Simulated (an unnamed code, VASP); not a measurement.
This is a calculation of BiO for the unnamed code.

The input input.yaml:

```yaml
crystal:
  lattice:
    - [2.0262160152, 1.1698363618, 3.1634166717]
    - [-2.0262160152, 1.1698363618, 3.1634166717]
    - [0.0, -2.3396727237, 3.1634166717]
  atoms:
    - { symbol: Bi, position: [0.007272, 0.007272, 0.007272] }
    - { symbol: O, position: [0.267728, 0.267728, 0.267728] }
hamiltonian:
  xc: pbesol
  pseudopotentials: { kind: paw }
kpoints:
  mp_grid: { grid: [8, 8, 8] }
scf:
  occupations: { method: fermi_dirac, width: 0.05 }
output:
  forces: true
  stress: true
  eigenvalues: true
```

Potentials or basis: unnamed-code PAW.

Command:

```bash
$ dft run input.yaml --threads 1 --pin off --max-ram 3584MiB --backend cpu --events-out ev --progress --plain --runs-dir out
```

Q: Set up the same calculation for VASP 6.6.1. Potentials there: VASP PAW PBE potentials, release 64 (Bi_d, O).

A: As run (the cutoff follows the program's own potentials):

INCAR

```
PREC = Accurate ; ENCUT = 520
EDIFF = 1E-7 ; ISMEAR = -1
SIGMA = 0.05 ; LREAL = False
LASPH = True ; NELM = 100
ALGO = Normal ; ISIF = 2
LWAVE = False ; LCHARG = False
GGA = PS ; NBANDS = 18
```

File KPOINTS:

```
regular mesh
0
Gamma
  8 8 8
```

The input POSCAR:

```
BiO
1.0
    2.0262160152      1.1698363618      3.1634166717
   -2.0262160152      1.1698363618      3.1634166717
    0.0000000000     -2.3396727237      3.1634166717
Bi O
1 1
Direct
    0.0072720000      0.0072720000      0.0072720000
    0.2677280000      0.2677280000      0.2677280000
```

Potentials or basis: VASP PAW PBE potentials, release 64 (Bi_d, O).

The run is started by

```console
$ cat potpaw_PBE.64/Bi_d/POTCAR potpaw_PBE.64/O/POTCAR > POTCAR
$ mpirun -np 1 vasp_std > vasp.out
```

Both were run:

|  | VASP | unnamed code | unnamed code less VASP |
| --- | --- | --- | --- |
| gap on the k mesh at the Fermi level (eV) | none | none | - |
| pressure (GPa) | -5.6 | -5.6 | +0.01 |
| largest component of the traceless stress (GPa) | 0.30 | 0.31 | +0.018 |
| rms of the force components (eV/Å) | 0.030 | 0.029 | -0.0005 |

Atom by atom the forces differ by 0.000 eV/Å (rms over components). A gap of «none» marks a metal or a gap that the smearing closes. The functional is the same, so the differences come from potentials, cutoffs and numerics.

Caveats: spin-orbit coupling is left out, which moves the levels of the heavy elements; an odd number of electrons without spin polarisation forces a metal; a magnetic or distorted state may lie lower; the PAW data sets were made with another functional, which shifts forces and pressure a little (VASP); the PAW data sets come from PBE, with cores solved anew for the run's functional, which leaves a small shift of forces and pressure (unnamed code).

Cost of the runs:

- unnamed code: 3.6 s of wall time on 1 thread of an Intel Xeon at 2.3 GHz, started by `dft run input.yaml --threads 1 --pin off --max-ram 3584MiB --backend cpu --events-out ev --progress --plain --runs-dir out`.

Each time is that of a single run on a host shared with other jobs, which can slow it. A time includes anything else that the run computed. The unnamed code was a development build. These times show the scale of the cost.
